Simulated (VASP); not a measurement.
# SrAg5 (P6/mmm) in VASP: further runs

Runs on SrAg5. Level: r2SCAN. Tasks: single point.

Program: VASP 6.6.1. These are calculated values, not measurements. Logs are shortened: lines on timing, memory, paths and dates and some standing lists are left out, and cuts for length are marked.

## (1) The cell of the first run

It takes space group P6/mmm (No. 191, hexagonal). Conventional cell: a = 5.701 Å, b = 5.701 Å, c = 4.608 Å, α = 90.00°, β = 90.00°, γ = 120.00°. Within 4.3 Å of Sr (site symmetry 6/mmm) lie 18 Ag at 3.29 to 3.67 Å. Within 3.7 Å of Ag (site symmetry -6m2) lie 9 Ag at 2.83 to 3.29 Å and 3 Sr at 3.29 Å. Within 3.7 Å of Ag (site symmetry mmm) lie 8 Ag at 2.83 to 2.85 Å and 4 Sr at 3.67 Å.

## (2) Single point, r2SCAN

Contents of POSCAR:

```
SrAg5
1.0
    5.7012905712     -0.0000000029      0.0000000000
   -2.8506452831      4.9374624704      0.0000000000
    0.0000000000      0.0000000000      4.6078806900
Sr Ag
1 5
Direct
    0.0000000000      0.0000000000      0.0000000000
    0.3333333333      0.6666666667      0.0000000000
    0.6666666667      0.3333333333      0.0000000000
    0.5000000000      0.0000000000      0.5000000000
    0.5000000000      0.5000000000      0.5000000000
    0.0000000000      0.5000000000      0.5000000000
```

Contents of INCAR.step1:

```
SYSTEM = SrAg5
ALGO = Normal ; EDIFF = 1E-4
ENCUT = 520 ; GGA = PE
ISMEAR = -1 ; LASPH = .TRUE.
LCHARG = .FALSE. ; LREAL = .FALSE.
LWAVE = .TRUE. ; NBANDS = 42
NELM = 80 ; PREC = Accurate
SIGMA = 0.1
```

Contents of INCAR.step2:

```
SYSTEM = SrAg5
ALGO = Normal ; EDIFF = 1E-6
ENCUT = 520 ; ISIF = 2
ISMEAR = -1 ; ISTART = 1
LASPH = .TRUE. ; LCHARG = .TRUE.
LELF = .TRUE. ; LMIXTAU = .TRUE.
LREAL = .FALSE. ; LVHAR = .TRUE.
LWAVE = .FALSE. ; METAGGA = R2SCAN
NBANDS = 42 ; NELM = 80
PREC = Accurate ; SIGMA = 0.1
```

Contents of KPOINTS:

```
k-points
0
G
  7 7 7
  0 0 0
```

Potentials or basis: VASP PAW PBE potentials, release 64 (Sr_sv, Ag).

On the command line:

```
$ cat potpaw_PBE.64/Sr_sv/POTCAR potpaw_PBE.64/Ag/POTCAR > POTCAR
$ cp INCAR.step1 INCAR
$ mpirun -np 1 vasp_std > vasp.out
$ cp INCAR.step2 INCAR
$ mpirun -np 1 vasp_std > vasp.out
```

OUTCAR:

```text
SYSTEM = SrAg5
   EDIFF = 1E-6
   ENCUT = 520
   ISIF = 2
   ISMEAR = -1
   ISTART = 1
   LASPH = .TRUE.
   LREAL = .FALSE.
   METAGGA = R2SCAN
   NELM = 80
   PREC = Accurate

 ion  position               nearest neighbor table
   1  0.000  0.000  0.000-   2 3.29   3 3.29   2 3.29   3 3.29   3 3.29   2 3.29   5 3.67   5 3.67
                             5 3.67   5 3.67   6 3.67   6 3.67   6 3.67   6 3.67   4 3.67   4 3.67
   2  0.333  0.667  0.000-   4 2.83   4 2.83   6 2.83   6 2.83   5 2.83   5 2.83   3 3.29   3 3.29
                             1 3.29   1 3.29   1 3.29   3 3.29
   3  0.667  0.333  0.000-   4 2.83   4 2.83   6 2.83   6 2.83   5 2.83   5 2.83   2 3.29   2 3.29
                             1 3.29   1 3.29   1 3.29   2 3.29
   4  0.500  0.000  0.500-   2 2.83   3 2.83   2 2.83   3 2.83   6 2.85   6 2.85   5 2.85   5 2.85
                             1 3.67   1 3.67   1 3.67   1 3.67
   5  0.500  0.500  0.500-   2 2.83   3 2.83   2 2.83   3 2.83   4 2.85   4 2.85   6 2.85   6 2.85
                             1 3.67   1 3.67   1 3.67   1 3.67
   6  0.000  0.500  0.500-   2 2.83   3 2.83   2 2.83   3 2.83   4 2.85   4 2.85   5 2.85   5 2.85
                             1 3.67   1 3.67   1 3.67   1 3.67

  LATTYP: Found a hexagonal cell.
 ALAT       =     5.7012905712
 C/A-ratio  =     0.8082171278

  Lattice vectors:

 A1 = (   5.7012905712,  -0.0000000029,   0.0000000000)
 A2 = (  -2.8506452831,   4.9374624704,   0.0000000000)
 A3 = (   0.0000000000,   0.0000000000,   4.6078806900)

Analysis of symmetry for initial positions (statically):
=====================================================================
 Subroutine PRICEL returns:
 Original cell was already a primitive cell.

 Routine SETGRP: Setting up the symmetry group for a
 hexagonal supercell.

 Subroutine GETGRP returns: Found 24 space group operations
 (whereof 24 operations were pure point group operations)
 out of a pool of 24 trial point group operations.

The static configuration has the point symmetry D_6h.

Analysis of symmetry for dynamics (positions and initial velocities):
=====================================================================
 Subroutine PRICEL returns:
 Original cell was already a primitive cell.

 Routine SETGRP: Setting up the symmetry group for a
 hexagonal supercell.

 Subroutine GETGRP returns: Found 24 space group operations
 (whereof 24 operations were pure point group operations)
 out of a pool of 24 trial point group operations.

The dynamic configuration has the point symmetry D_6h.

 Subroutine INISYM returns: Found 24 space group operations
 (whereof 24 operations are pure point group operations),
 and found     1 'primitive' translations

----------------------------------------------------------------------------------------

                                     Primitive cell

  volume of cell :     129.7114

  direct lattice vectors                    reciprocal lattice vectors
     5.701290571 -0.000000003  0.000000000     0.175398883  0.101266592  0.000000000
    -2.850645283  4.937462470  0.000000000     0.000000000  0.202533185  0.000000000
     0.000000000  0.000000000  4.607880690     0.000000000  0.000000000  0.217019508

  length of vectors
     5.701290571  5.701290571  4.607880690     0.202533185  0.202533185  0.217019508

  position of ions in fractional coordinates (direct lattice)
     0.000000000  0.000000000  0.000000000
     0.333333333  0.666666667  0.000000000
     0.666666667  0.333333333  0.000000000
     0.500000000  0.000000000  0.500000000
     0.500000000  0.500000000  0.500000000
     0.000000000  0.500000000  0.500000000

  ion indices of the primitive-cell ions
   primitive index   ion index
                 1           1
                 2           2
                 3           3
                 4           4
                 5           5
                 6           6

----------------------------------------------------------------------------------------

 KPOINTS: k-points

Automatic generation of k-mesh.
 Grid dimensions read from file:
 generate k-points for:    7    7    7

 Generating k-lattice:

  Cartesian coordinates                     Fractional coordinates (reciprocal lattice)
     0.025056983  0.014466656  0.000000000     0.142857143  0.000000000  0.000000000
     0.000000000  0.028933312  0.000000000     0.000000000  0.142857143  0.000000000
     0.000000000  0.000000000  0.031002787     0.000000000  0.000000000  0.142857143

  Length of vectors
     0.028933312  0.028933312  0.031002787

  Shift w.r.t. Gamma in fractional coordinates (k-lattice)
     0.000000000  0.000000000  0.000000000

 Subroutine IBZKPT returns following result:
 ===========================================

 Found     32 irreducible k-points:

 Following reciprocal coordinates:
            Coordinates               Weight
  0.000000  0.000000  0.000000      1.000000
  0.142857 -0.000000  0.000000      6.000000
  0.285714  0.000000  0.000000      6.000000
  0.428571 -0.000000  0.000000      6.000000
  0.142857  0.142857  0.000000      6.000000
  0.285714  0.142857  0.000000     12.000000
[... 16 lines left out ...]
  0.428571  0.142857  0.285714     12.000000
  0.285714  0.285714  0.285714     12.000000
 [... further k-points ...]
   k-points           NKPTS =     32   k-points in BZ     NKDIM =     32   number of bands    NBANDS=     42
   number of dos      NEDOS =    301   number of ions     NIONS =      6
   total plane-waves  NPLWV =  63504
   dimension x,y,z NGX =    42 NGY =   42 NGZ =   36
   dimension x,y,z NGXF=    84 NGYF=   84 NGZF=   72
   ions per type =               1   5
   NGX,Y,Z   is equivalent  to a cutoff of  12.25, 12.25, 12.99 a.u.
   NGXF,Y,Z  is equivalent  to a cutoff of  24.49, 24.49, 25.98 a.u.
 SYSTEM =  SrAg5
   PREC   = accura    normal or accurate (medium, high low for compatibility)
   ISTART =      1    job   : 0-new  1-cont  2-samecut
   ICHARG =      0    charge: 1-file 2-atom 10-const
   ISPIN  =      1    spin polarized calculation?
   LNONCOLLINEAR =      F non collinear calculations
   LSORBIT =      F    spin-orbit coupling
   LASPH  =      T    aspherical Exc in radial PAW
   ENCUT  =  520.0 eV  38.22 Ry    6.18 a.u.  10.60 10.60  8.57*2*pi/ulx,y,z
   NELM   =     80;   NELMIN=  2; NELMDL=  0     # of ELM steps
   EDIFF  = 0.1E-05   stopping-criterion for ELM
   LREAL  =      F    real-space projection
   EDIFFG = 0.1E-04   stopping-criterion for IOM
   NSW    =      0    number of steps for IOM
   IBRION =     -1    ionic relax: 0-MD 1-quasi-New 2-CG
   NFREE  =      0    steps in history (QN), initial steepest desc. (CG)
   ISIF   =      2    stress and relaxation
   ISYM   =      2    0-nonsym 1-usesym 2-fastsym
   POTIM  = 0.5000    time-step for ionic-motion
   TEBEG  =    0.0;   TEEND  =   0.0 temperature during run
   PSTRESS=    0.0 pullay stress
   NELECT =      65.0000    total number of electrons
   NUPDOWN=      -1.0000    fix difference up-down
   EMIN   =  10.00;   EMAX   =-10.00  energy-range for DOS
   EFERMI =   0.00;   METHOD = LEGACY
   ISMEAR =    -1;   SIGMA  =   0.10  broadening in eV -4-tet -1-fermi 0-gaus
   EFERMI_NEDOS =   21; number of points for ismear=-14 and -15
   IALGO  =     38    algorithm
   IMIX   =      4    mixing-type and parameters
     AMIX     =   0.40;   BMIX     =  1.00
     AMIX_MAG =   1.60;   BMIX_MAG =  1.00
  volume/ion in A,a.u.               =      21.62       145.89
  Fermi-wavevector in a.u.,A,eV,Ry     =   1.300329  2.457265 23.005482  1.690855
  Thomas-Fermi vector in A             =   2.431535
   LORBIT       =      0    0 simple, 1 ext, 2 COOP (PROOUT), +10 PAW based schemes
   METAGGA = R2SCAN    functional components
   LHFCALC =     F    Hartree Fock is set to
   AEXX    =    0.0000 exact exchange contribution
   IVDW    =     0    specifies the selected vdW correction
   LEPSILON=     F    determine dielectric tensor
   LRPA    =     F    only Hartree local field effects (RPA)
 non-spin polarized calculation
  energy-cutoff  :      520.00
  volume of cell :      129.71
 maximum number of plane-waves:      3527
   NGX = 21   NGY = 21   NGZ = 17

 number of electron      65.0000017 magnetization

 Free energy of the ion-electron system (eV)
  ---------------------------------------------------
  ext. energy  EPLUGINS =         0.00000000
  ---------------------------------------------------
  free energy    TOTEN  =      -123.02543529 eV

  energy without entropy =     -122.95052280  energy(sigma->0) =     -122.98797904

 E-fermi :   6.3557     XC(G=0): -11.4327

 val. band max:        6.3416914427   @ k =   0.2857   0.0000   0.1429
 cond. band min:       6.3565574488   @ k =   0.1429   0.1429   0.1429
 fundamental gap:      0.0148660060
 Fermi energy:         6.3556740115

 k-point     1 :       0.0000    0.0000    0.0000
  band No.  band energies     occupation
      1     -31.0930      2.00000
      2     -12.4935      2.00000
      3     -12.4898      2.00000
      4     -12.4898      2.00000
      5      -1.2102      2.00000
      6      -0.1850      2.00000
[... 34 lines left out ...]
     41      12.8385      0.00000
     42      12.8385      0.00000

 k-point     2 :       0.1429   -0.0000    0.0000
  band No.  band energies     occupation
      1     -31.0930      2.00000
      2     -12.4937      2.00000
      3     -12.4921      2.00000
      4     -12.4898      2.00000
      5      -1.0951      2.00000
      6      -0.0897      2.00000
[... 34 lines left out ...]
     41      12.7142      0.00000
     42      12.9407      0.00000

 k-point     3 :       0.2857    0.0000    0.0000
  band No.  band energies     occupation
      1     -31.0928      2.00000
      2     -12.4974      2.00000
      3     -12.4941      2.00000
      4     -12.4900      2.00000
      5      -0.7935      2.00000
      6       0.1451      2.00000
[... 897 lines left out ...]
      4     -12.4886      2.00000
      5      -0.1120      2.00000
      6      -0.0683      2.00000
[... 34 lines left out ...]
     41      12.9345      0.00000
     42      13.8572      0.00000

 k-point    24 :       0.2857    0.2857    0.2857
  band No.  band energies     occupation
      1     -31.0917      2.00000
      2     -12.5239      2.00000
      3     -12.4942      2.00000
      4     -12.4908      2.00000
      5      -0.0459      2.00000
      6      -0.0427      2.00000
[... 34 lines left out ...]
     41      12.9832      0.00000
     42      13.3047      0.00000

 [... further k-points ...]

------------------------ aborting loop because EDIFF is reached ----------------------------------------

  FORCE on cell =-STRESS in cart. coord.  units (eV):
  Direction    XX          YY          ZZ          XY          YZ          ZX
  --------------------------------------------------------------------------------------
  -------------------------------------------------------------------------------------
  Total        0.0664675      0.0664675      0.0530164     -0.0000000      0.0000000     -0.0000000
  in kB        0.8209975      0.8209975      0.6548513     -0.0000000      0.0000000     -0.0000000
  external PRESSURE =       0.7656154 kB  Pullay stress =       0.0000000 kB

 VOLUME and BASIS-vectors are now :
 -----------------------------------------------------------------------------
  energy-cutoff  :      520.00
  volume of cell :      129.71
      direct lattice vectors                 reciprocal lattice vectors
     5.701290571 -0.000000003  0.000000000     0.175398883  0.101266592  0.000000000
    -2.850645283  4.937462470  0.000000000     0.000000000  0.202533185  0.000000000
     0.000000000  0.000000000  4.607880690     0.000000000  0.000000000  0.217019508

 POSITION                                       TOTAL-FORCE (eV/Angst)
 -----------------------------------------------------------------------------------
      0.00000      0.00000      0.00000        -0.000000      0.000000      0.000000
      0.00000      3.29164      0.00000         0.000000      0.000000      0.000000
      2.85065      1.64582      0.00000        -0.000000     -0.000000      0.000000
      2.85065     -0.00000      2.30394        -0.000000      0.000000      0.000000
      1.42532      2.46873      2.30394        -0.000000      0.000000      0.000000
     -1.42532      2.46873      2.30394        -0.000000      0.000000      0.000000
 -----------------------------------------------------------------------------------
    total drift:                               -0.000000      0.000000      0.000000

  FREE ENERGIE OF THE ION-ELECTRON SYSTEM (eV)
  ---------------------------------------------------
  free  energy   TOTEN  =      -123.0254352864 eV

  energy  without entropy=     -122.9505227984  energy(sigma->0) =     -122.98797904
```

Run time: 3.8 min. Hardware: 1 thread of Intel Xeon 6975P-C (Granite Rapids), shared host; peak memory 0.34 GiB.

Results:

| Item | Value |
| --- | --- |
| Free energy | -123.0254 eV |
| Pressure | 0.1 GPa |
| Band gap on the k mesh | zero (an odd number of electrons rules out a gap without spin polarisation) |

Caveat: the PAW data sets were made with another functional, which shifts forces and pressure a little.

## (3) Single point, r2SCAN

This run uses another cell than the first one, of 22.05 Å³/atom.

Changes to POSCAR since step 2:

```diff
@@ -2,5 +2,5 @@
 1.0
-    5.7012905712     -0.0000000029      0.0000000000
-   -2.8506452831      4.9374624704      0.0000000000
-    0.0000000000      0.0000000000      4.6078806900
+    5.7390485620      0.0000000000      0.0000000000
+   -2.8695242810      4.9701618483      0.0000000000
+    0.0000000000      0.0000000000      4.6383973400
 Sr Ag
```

Contents of INCAR.step1:

```
SYSTEM = SrAg5
PREC = Accurate ; ENCUT = 520
ISMEAR = -1 ; SIGMA = 0.1
LREAL = .FALSE. ; LASPH = .TRUE.
NELM = 60 ; NBANDS = 42
GGA = PE ; ALGO = Normal
EDIFF = 1E-4 ; LWAVE = .TRUE.
LCHARG = .FALSE.
```

Contents of INCAR.step2:

```
SYSTEM = SrAg5
PREC = Accurate ; ENCUT = 520
EDIFF = 1E-6 ; ISMEAR = -1
SIGMA = 0.1 ; LREAL = .FALSE.
LASPH = .TRUE. ; NELM = 60
ALGO = Normal ; ISIF = 2
LWAVE = .FALSE. ; LCHARG = .FALSE.
METAGGA = R2SCAN ; LMIXTAU = .TRUE.
NBANDS = 42 ; ISTART = 1
```

Contents of KPOINTS:

```
Automatic mesh
0
G
  7 7 7
  0 0 0
```

Potentials or basis: VASP PAW PBE potentials, release 64 (Sr_sv, Ag).

On the command line:

```
$ cat potpaw_PBE.64/Sr_sv/POTCAR potpaw_PBE.64/Ag/POTCAR > POTCAR
$ cp INCAR.step1 INCAR
$ mpirun -np 1 vasp_std > vasp.out
$ cp INCAR.step2 INCAR
$ mpirun -np 1 vasp_std > vasp.out
```

OUTCAR:

```text
SYSTEM = SrAg5
   PREC = Accurate
   ENCUT = 520
   EDIFF = 1E-6
   ISMEAR = -1
   LREAL = .FALSE.
   LASPH = .TRUE.
   NELM = 60
   ISIF = 2
   METAGGA = R2SCAN
   ISTART = 1

 ion  position               nearest neighbor table
   1  0.000  0.000  0.000-   2 3.31   3 3.31   3 3.31   2 3.31   3 3.31   2 3.31   4 3.69   4 3.69
                             4 3.69   4 3.69   6 3.69   6 3.69   6 3.69   5 3.69   5 3.69   6 3.69
   2  0.333  0.667  0.000-   6 2.85   6 2.85   4 2.85   4 2.85   5 2.85   5 2.85   1 3.31   3 3.31
                             3 3.31   1 3.31   1 3.31   3 3.31
[... 1295 lines left out ...]
  -------------------------------------------------------------------------------------
  Total       -0.9759718     -0.9759718     -1.1992783      0.0000000      0.0000000      0.0000000
  in kB      -11.8186940    -11.8186940    -14.5228614      0.0000000      0.0000000      0.0000000
  external PRESSURE =     -12.7200832 kB  Pullay stress =       0.0000000 kB

 VOLUME and BASIS-vectors are now :
 -----------------------------------------------------------------------------
  energy-cutoff  :      520.00
  volume of cell :      132.31
      direct lattice vectors                 reciprocal lattice vectors
     5.739048562  0.000000000  0.000000000     0.174244910  0.100600346  0.000000000
    -2.869524281  4.970161848  0.000000000     0.000000000  0.201200691  0.000000000
     0.000000000  0.000000000  4.638397340     0.000000000  0.000000000  0.215591707

 POSITION                                       TOTAL-FORCE (eV/Angst)
 -----------------------------------------------------------------------------------
      0.00000      0.00000      0.00000         0.000000      0.000000      0.000000
     -0.00000      3.31344      0.00000        -0.000000      0.000000     -0.000000
      2.86952      1.65672      0.00000         0.000000      0.000000      0.000000
      2.86952      0.00000      2.31920         0.000000      0.000000      0.000000
      1.43476      2.48508      2.31920         0.000000      0.000000      0.000000
     -1.43476      2.48508      2.31920         0.000000      0.000000      0.000000
 -----------------------------------------------------------------------------------
    total drift:                               -0.000000      0.000000     -0.000000

  FREE ENERGIE OF THE ION-ELECTRON SYSTEM (eV)
  ---------------------------------------------------
  free  energy   TOTEN  =      -123.0165059748 eV

  energy  without entropy=     -122.9417468086  energy(sigma->0) =     -122.97912639
```

OUTCAR.step1:

```text
SYSTEM = SrAg5
   PREC = Accurate
   ENCUT = 520
   ISMEAR = -1
   LREAL = .FALSE.
   LASPH = .TRUE.
[... 1323 lines left out ...]
      2.86952      0.00000      2.31920        -0.000000      0.000000      0.000000
      1.43476      2.48508      2.31920        -0.000000      0.000000      0.000000
     -1.43476      2.48508      2.31920        -0.000000      0.000000      0.000000
 -----------------------------------------------------------------------------------
    total drift:                               -0.000000      0.000000     -0.000000

  FREE ENERGIE OF THE ION-ELECTRON SYSTEM (eV)
  ---------------------------------------------------
  free  energy   TOTEN  =       -16.4427751048 eV

  energy  without entropy=      -16.3647055575  energy(sigma->0) =      -16.40374033
```

Wall time 4.2 min (1 thread of Intel Xeon 6975P-C (Granite Rapids), shared host); peak memory 0.39 GiB.

What came out:

```yaml
Free_energy: -123.0165 eV
Pressure: -1.3 GPa
Band_gap_on_the_k_mesh: zero (an odd number of electrons rules out a gap without spin polarisation)
```

Stress tensor (GPa, compression positive):
```
-1.18  0.00  0.00
 0.00 -1.18  0.00
 0.00  0.00 -1.45
```

Caveat: the PAW data sets were made with another functional, which shifts forces and pressure a little.

(Continued in part 2 of 2.)
